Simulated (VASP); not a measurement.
Write the native input for VASP 6.6.1 that does the following.

* Task: single point
* Functional: PBEsol
* Potentials or basis: VASP PAW PBE potentials, release 64 (Mg, Sc_sv)
* Cutoff: 520 eV
* k mesh: 5 × 5 × 5
* Occupations: fermi-dirac, width 0.1 eV
* Spin: no spin polarisation
* Dipole correction: no
* Further INCAR settings: ALGO = Normal; EDIFF = 1e-06; NBANDS = 20

The structure of Mg5Sc lies in POSCAR:

```
Mg5Sc
1.0
    5.6453130533      0.0000000000      0.0000000000
   -2.8226570332      4.8889844926      0.0000000000
    0.0000000000      0.0000000000      5.1730895868
Mg Sc
5 1
Direct
    0.0000000000      0.6575430000      0.0000000000
    0.3333333333      0.6666666667      0.5000000000
    0.6575430000      0.0000000000      0.0000000000
    0.6666666667      0.3333333333      0.5000000000
    0.3424570000      0.3424570000      0.0000000000
    0.0000000000      0.0000000000      0.5000000000
```

The cell comes from a database or a generator and needn't be the stable form of this composition.

These files were run (other wordings do the same):

INCAR

```
ALGO     = Normal         # electronic algorithm
EDIFF    = 1E-6           # SCF threshold, eV
ENCUT    = 520            # plane-wave cutoff, eV
GGA      = PS             # functional
ISIF     = 2              # what is computed and relaxed
ISMEAR   = -1             # smearing method
LASPH    = True           # aspherical terms in the spheres
LCHARG   = False          # write CHGCAR
LREAL    = False          # projectors in reciprocal space
LWAVE    = False          # write WAVECAR
NBANDS   = 20             # bands
NELM     = 60             # most SCF steps
PREC     = Accurate       # precision mode
SIGMA    = 0.1            # smearing width, eV
```

KPOINTS

```
k-points
0
Gamma
  5 5 5
```

Potentials or basis: VASP PAW PBE potentials, release 64 (Mg, Sc_sv).

The run is started by

```bash
$ cat potpaw_PBE.64/Mg/POTCAR potpaw_PBE.64/Sc_sv/POTCAR > POTCAR
$ mpirun -np 1 vasp_std > vasp.out
```

Results of the run:

```yaml
Pressure: -1.9 GPa
Largest_force: 0.046 eV/Å
Band_gap_on_the_k_mesh: none (metal or under the smearing width)
```

Caveat: the PAW data sets were made with another functional, which shifts forces and pressure a little.

Wall time 49 s on 1 thread of AMD EPYC 7R43 64-Core Processor (Zen 3), on a shared host, peak memory 0.23 GiB.
